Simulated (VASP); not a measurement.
# Lattice of CrB2 across functionals and dispersion corrections, part 5 of 8

Aim: relax CrB2 at several levels and hold each cell against experiment. The start is a cell from a database of measured crystal structures.

VASP 6.6.1, plane waves and PAW; the level of theory is named at each step.

So far. Step 5 (Magnetic order: antiferromagnetic, q = (1/2, 1/2, 0)): The energy lies -3.5 meV an atom from the first pattern. The run ends antiferromagnetic with a largest moment of 2.68 μB, and the mesh shows no gap. Step 6 (The orders side by side): The session goes on in the lowest magnetic state found: antiferromagnetic, q = (0, 0, 1/2). The next one lies 8.0 meV an atom higher. The search used LDA + U; the runs below name their own level.

### Step 7. Relaxation with LDA

This step: LDA, spin-polarised from an antiferromagnetic start; plane waves and PAW (Cr_pv, B) (VASP 6.6.1).

The start need not lie at this functional's minimum. ISIF = 3 frees volume, shape and positions, and EDIFFG sets the threshold on forces and stress at which the search stops.

The input, INCAR:

```
SYSTEM = CrB2
PREC = Accurate
ENCUT = 520
EDIFF = 1E-06
NELM = 100
ISMEAR = -1
SIGMA = 0.05
LREAL = .FALSE.
ALGO = Normal
GGA = CA
NBANDS = 27
ISPIN = 2
MAGMOM = 2.76 -2.76 0 0 0 0
LASPH = .TRUE.
LMAXMIX = 4
LORBIT = 11
LWAVE = .FALSE.
LCHARG = .FALSE.
KPAR = 8
IBRION = 2
NSW = 60
ISIF = 3
EDIFFG = -0.01
```

The input, POSCAR:

```
CrB2
1.0
    2.9700000000      0.0000000000      0.0000000000
   -1.4850000000      2.5720954492      0.0000000000
    0.0000000000      0.0000000000      6.1400000000
Cr B
2 4
Direct
    0.0000000000      0.0000000000      0.0000000000
    0.0000000000      0.0000000000      0.5000000000
    0.3333333333      0.6666666667      0.2500000000
    0.3333333333      0.6666666667      0.7500000000
    0.6666666667      0.3333333333      0.2500000000
    0.6666666667      0.3333333333      0.7500000000
```

The input, KPOINTS:

```
Automatic mesh
0
Gamma
10 10 5
0 0 0
```

Potentials, in the order of the species: Cr_pv and B (PBE family, release 64).

The run is started by

```
$ mpirun -np 8 vasp_std
```

Output:

```text
[... set-up lines as in an earlier step ...]
 entering main loop
       N       E                     dE             d eps       ncg     rms          rms(c)
DAV:   1     0.339894521014E+03    0.33989E+03   -0.18774E+04  4544   0.146E+03
DAV:   2    -0.418120255847E+02   -0.38171E+03   -0.36751E+03  4548   0.433E+02
DAV:   3    -0.636685638833E+02   -0.21857E+02   -0.21262E+02  5391   0.106E+02
DAV:   4    -0.642534265288E+02   -0.58486E+00   -0.57584E+00  5411   0.153E+01
DAV:   5    -0.642700128183E+02   -0.16586E-01   -0.16509E-01  6031   0.240E+00    0.358E+01
DAV:   6    -0.612215239702E+02    0.30485E+01   -0.14989E+02  5356   0.987E+01    0.290E+01
DAV:   7    -0.530667756144E+02    0.81547E+01   -0.78236E+01  4967   0.782E+01    0.830E+00
DAV:   8    -0.526969105311E+02    0.36987E+00   -0.33726E+00  5079   0.130E+01    0.271E+00
DAV:   9    -0.526529243464E+02    0.43986E-01   -0.23264E-01  5646   0.313E+00    0.107E+00
DAV:  10    -0.526543719663E+02   -0.14476E-02   -0.17145E-02  5962   0.827E-01    0.481E-01
DAV:  11    -0.526536306215E+02    0.74134E-03   -0.23236E-03  5630   0.446E-01    0.145E-01
DAV:  12    -0.526535469166E+02    0.83705E-04   -0.80793E-04  6172   0.169E-01    0.779E-02
DAV:  13    -0.526535669393E+02   -0.20023E-04   -0.14243E-04  5530   0.761E-02    0.447E-02
DAV:  14    -0.526535925696E+02   -0.25630E-04   -0.12292E-04  6321   0.486E-02    0.413E-02
DAV:  15    -0.526536059975E+02   -0.13428E-04   -0.42785E-05  5456   0.274E-02    0.362E-02
DAV:  16    -0.526536471791E+02   -0.41182E-04   -0.68283E-04  6270   0.111E-01    0.252E-02
DAV:  17    -0.526536732760E+02   -0.26097E-04   -0.69633E-04  6331   0.111E-01    0.110E-02
DAV:  18    -0.526536796028E+02   -0.63268E-05   -0.16150E-04  6318   0.509E-02    0.713E-03
DAV:  19    -0.526536819665E+02   -0.23637E-05   -0.11024E-04  6055   0.426E-02    0.226E-03
DAV:  20    -0.526536824163E+02   -0.44980E-06   -0.15409E-05  4833   0.158E-02    0.136E-03
DAV:  21    -0.526536824813E+02   -0.64990E-07   -0.28072E-06  2949   0.652E-03
   1 F= -.52653682E+02 E0= -.52629207E+02  d E =-.526537E+02  mag=    -0.0000
 curvature:   0.00 expect dE= 0.000E+00 dE for cont linesearch  0.000E+00
 trial: gam= 0.00000 g(F)=  0.110E-48 g(S)=  0.870E+00 ort = 0.000E+00 (trialstep = 0.100E+01)
 search vector abs. value=  0.870E+00
 bond charge predicted
       N       E                     dE             d eps       ncg     rms          rms(c)
DAV:   1    -0.626279146629E+02   -0.99742E+01   -0.15957E+02  4750   0.142E+02    0.333E+01
DAV:   2    -0.569739964178E+02    0.56539E+01   -0.78156E+01  4780   0.908E+01    0.178E+01
DAV:   3    -0.532737433602E+02    0.37003E+01   -0.21821E+01  4884   0.513E+01    0.685E+00
DAV:   4    -0.527562564332E+02    0.51749E+00   -0.21735E+00  4963   0.143E+01    0.204E+00
DAV:   5    -0.527301167839E+02    0.26140E-01   -0.63395E-02  5453   0.199E+00    0.786E-01
DAV:   6    -0.527253039161E+02    0.48129E-02   -0.70564E-03  5544   0.598E-01    0.276E-01
DAV:   7    -0.527253614573E+02   -0.57541E-04   -0.55227E-04  6134   0.161E-01    0.699E-02
DAV:   8    -0.527254123550E+02   -0.50898E-04   -0.25129E-04  6745   0.872E-02    0.427E-02
DAV:   9    -0.527254449661E+02   -0.32611E-04   -0.31431E-04  6465   0.871E-02    0.319E-02
DAV:  10    -0.527254616405E+02   -0.16674E-04   -0.20292E-04  6442   0.821E-02    0.181E-02
DAV:  11    -0.527254715848E+02   -0.99443E-05   -0.27548E-04  6335   0.102E-01    0.958E-03
DAV:  12    -0.527254720691E+02   -0.48430E-06   -0.19793E-05  5556   0.289E-02    0.473E-03
DAV:  13    -0.527254720184E+02    0.50660E-07   -0.22468E-06  2910   0.993E-03
   2 F= -.52725472E+02 E0= -.52706818E+02  d E =-.717895E-01  mag=    -0.0000
[...]
3 F= -.52911871E+02 E0= -.52891167E+02  d E =-.258189E+00  mag=    -0.0000
[...]
4 F= -.52955433E+02 E0= -.52934474E+02  d E =-.435614E-01  mag=    -0.0000
[...]
5 F= -.52976174E+02 E0= -.52956954E+02  d E =-.643024E-01  mag=    -0.0000
[...]
6 F= -.52977622E+02 E0= -.52957892E+02  d E =-.657512E-01  mag=    -0.0000
 curvature:  -0.95 expect dE=-0.748E-04 dE for cont linesearch -0.629E-04
 ZBRENT: interpolating
 opt :   2.0448  next Energy=   -52.977675 (dE=-0.658E-01)
 bond charge predicted
       N       E                     dE             d eps       ncg     rms          rms(c)
DAV:   1    -0.529780121396E+02   -0.38951E-03   -0.12821E-02  4587   0.807E-01    0.161E-01
DAV:   2    -0.529777077087E+02    0.30443E-03   -0.72954E-04  5121   0.183E-01    0.490E-02
DAV:   3    -0.529776837549E+02    0.23954E-04   -0.53430E-05  5634   0.689E-02    0.193E-02
DAV:   4    -0.529776777693E+02    0.59856E-05   -0.16065E-05  5934   0.396E-02    0.153E-02
DAV:   5    -0.529776749848E+02    0.27845E-05   -0.61277E-06  5049   0.248E-02    0.478E-03
DAV:   6    -0.529776749313E+02    0.53541E-07   -0.26801E-07  2856   0.455E-03
   7 F= -.52977675E+02 E0= -.52958025E+02  d E =-.658037E-01  mag=     0.0000
 curvature:  -0.80 expect dE=-0.250E-04 dE for cont linesearch -0.135E-07
 trial: gam= 0.00571 g(F)=  0.360E-48 g(S)=  0.313E-04 ort = 0.327E-04 (trialstep = 0.114E+01)
 search vector abs. value=  0.337E-04
 reached required accuracy - stopping structural energy minimisation
```

The job ended after 2 min (8 MPI ranks of AMD EPYC 7R43, shared host; peak memory 1.6 GiB; 16 min of CPU time).

From OUTCAR (step 7):

```text
   k-points           NKPTS =     42   k-points in BZ     NKDIM =     42   number of bands    NBANDS=     27

   ENCUT  =  520.0 eV  38.22 Ry    6.18 a.u.   5.52  5.52 11.42*2*pi/ulx,y,z

   NELECT =      36.0000    total number of electrons

 E-fermi :  11.4769

 spin component 1
 k-point     1 :       0.0000    0.0000    0.0000
  band No.  band energies     occupation
    ...
     17       9.8120      1.00000
     18       9.9633      1.00000
     19       9.9633      1.00000
     20      11.0883      0.99958
     21      11.0883      0.99958
     22      11.8714      0.00037
     23      14.1709      0.00000
     24      14.1709      0.00000
     25      16.1111      0.00000
     26      16.1111      0.00000
    ...

 k-point     2 :       0.1000    0.0000    0.0000
  band No.  band energies     occupation
    ...
     16       9.4553      1.00000
     17       9.9654      1.00000
     18      10.8774      0.99999
     19      11.0517      0.99980
     20      11.0626      0.99975
     21      11.7323      0.00600
     22      11.8965      0.00023
     23      13.2712      0.00000
     24      13.3268      0.00000
     25      17.0613      0.00000
    ...

  Total       -0.0367185     -0.0367185     -0.0345377      0.0000000      0.0000000     -0.0000000
  in kB       -1.3660651     -1.3660651     -1.2849317      0.0000000      0.0000000     -0.0000000
  external PRESSURE =      -1.3390206 kB  Pullay stress =       0.0000000 kB

 POSITION                                       TOTAL-FORCE (eV/Angst)
 -----------------------------------------------------------------------------------
      0.00000      0.00000      0.00000         0.000000     -0.000000      0.000000
      0.00000     -0.00000      2.84972         0.000000     -0.000000     -0.000000
     -0.00000      1.70538      1.42486        -0.000000      0.000000      0.000000
     -0.00000      1.70538      4.27458        -0.000000      0.000000     -0.000000
      1.47690      0.85269      1.42486         0.000000     -0.000000     -0.000000
      1.47690      0.85269      4.27458         0.000000      0.000000      0.000000
 -----------------------------------------------------------------------------------
    total drift:                               -0.000000      0.000000      0.000000

  FREE ENERGIE OF THE ION-ELECTRON SYSTEM (eV)
  ---------------------------------------------------
  free  energy   TOTEN  =       -52.9776749313 eV

  energy  without entropy=      -52.9383759670  energy(sigma->0) =      -52.95802545

 reached required accuracy - stopping structural energy minimisation

 magnetization (x)
# of ion       s       p       d       tot
------------------------------------------
    1        0.000   0.000   0.003   0.003
    2       -0.000  -0.000  -0.003  -0.003
    3        0.000   0.000   0.000   0.000
    4        0.000   0.000   0.000   0.000
    5        0.000   0.000   0.000   0.000
    6        0.000   0.000   0.000   0.000
--------------------------------------------------
tot          0.000   0.000   0.000   0.000

[... 3 parts as in an earlier step ...]

[... 12 further parts left out ...]
```

CONTCAR:

```
CrB2
   1.00000000000000
     2.9537990617221284    0.0000000000000000    0.0000000000000000
    -1.4768995308610642    2.5580650250869836   -0.0000000000000000
     0.0000000000000000   -0.0000000000000000    5.6994374134009886
  Cr              B
     2     4
Direct
     0.0000000000000000    0.0000000000000000    0.0000000000000000
     0.0000000000000000    0.0000000000000000    0.5000000000000000
     0.3333333332999970    0.6666666667000030    0.2500000000000000
     0.3333333332999970    0.6666666667000030    0.7500000000000000
     0.6666666667000030    0.3333333332999970    0.2500000000000000
     0.6666666667000030    0.3333333332999970    0.7500000000000000
```

The moments of the start collapse, so the state is non-magnetic. After so large a change of volume the plane waves of the start cell no longer fit, so the final stress carries a basis-set error. The run keeps the 24 symmetry operations of its start, so it cannot find a distortion of lower symmetry.

The steps of the relaxation:

```csv
step,energy less that of the first step (eV),largest force (eV/Å),pressure (GPa),volume (Å³)
1,0.0000,0.0000,-20.09,46.90
2,-0.0718,0.0000,24.81,40.55
3,-0.2582,0.0000,1.15,43.29
4,-0.3018,0.0000,0.38,43.20
5,-0.3225,0.0000,-0.28,43.03
6,-0.3239,0.0000,-0.09,43.07
7,-0.3240,0.0000,-0.13,43.07
```

```csv
cell as run,before,after,change
a (Å),2.970,2.954,-0.5 %
b (Å),2.970,2.954,-0.5 %
c (Å),6.140,5.699,-7.2 %
volume (Å³/atom),7.82,7.18,-8.2 %
```

The relaxed structure:

```cif
data_structure
_symmetry_space_group_name_H-M 'P 1'
_symmetry_Int_Tables_number 1
_cell_length_a 2.9538
_cell_length_b 2.9538
_cell_length_c 5.6994
_cell_angle_alpha 90.000
_cell_angle_beta 90.000
_cell_angle_gamma 120.000
_cell_volume 43.07
loop_
_atom_site_label
_atom_site_type_symbol
_atom_site_fract_x
_atom_site_fract_y
_atom_site_fract_z
_atom_site_occupancy
Cr1 Cr 0.00000 0.00000 0.00000 1
Cr2 Cr 0.00000 0.00000 0.50000 1
B3 B 0.33333 0.66667 0.25000 1
B4 B 0.33333 0.66667 0.75000 1
B5 B 0.66667 0.33333 0.25000 1
B6 B 0.66667 0.33333 0.75000 1
```

This step gave:

| Item | Value |
| --- | --- |
| irreducible k-points | 42 |
| symmetry operations | 24 |
| free energy (TOTEN) | -52.9777 eV |
| energy at zero smearing | -52.9580 eV |
| Fermi energy | 11.48 eV |
| pressure | -0.1339 GPa |
| SCF cycles over all ionic steps | 73 |

Spin moment in the PAW sphere by atom:

```csv
atom,spin moment in the PAW sphere (μB)
Cr1,0.0030
Cr2,-0.0030
B3,0.0000
B4,0.0000
B5,0.0000
B6,0.0000
```

It ends with forces that vanish by symmetry and a pressure of -0.13 GPa. The volume lies -8.2 % from that of the database's start, which holds the thermal and zero-point expansion of its experiment. LDA is known to overbind. The conventional cell has a = 2.954 and c = 2.850 Å. The moments are lost on the way, which shrinks a magnet's cell; a magnetic solution may have been missed.

[end of part 5 of 8]

[Lines on the potential files, build, host, timing and source positions are cut from VASP's logs without a mark.]

[Logs are printed without paths, hosts, clocks, repeated set-up lines and the standing remarks that a program may print on its own settings, such as how far it seeks lower states.]

[Hosts, paths, dates, database ids (printed as entryN), source tags and the programs' standing remarks are cut or masked in the printed files.]

[A measured line is paired with the nearest computed mode of its activity, which favours agreement.]

[In band tables of VASP the shares of atoms and orbitals are scaled to a sum of 1 inside the atoms' spheres.]
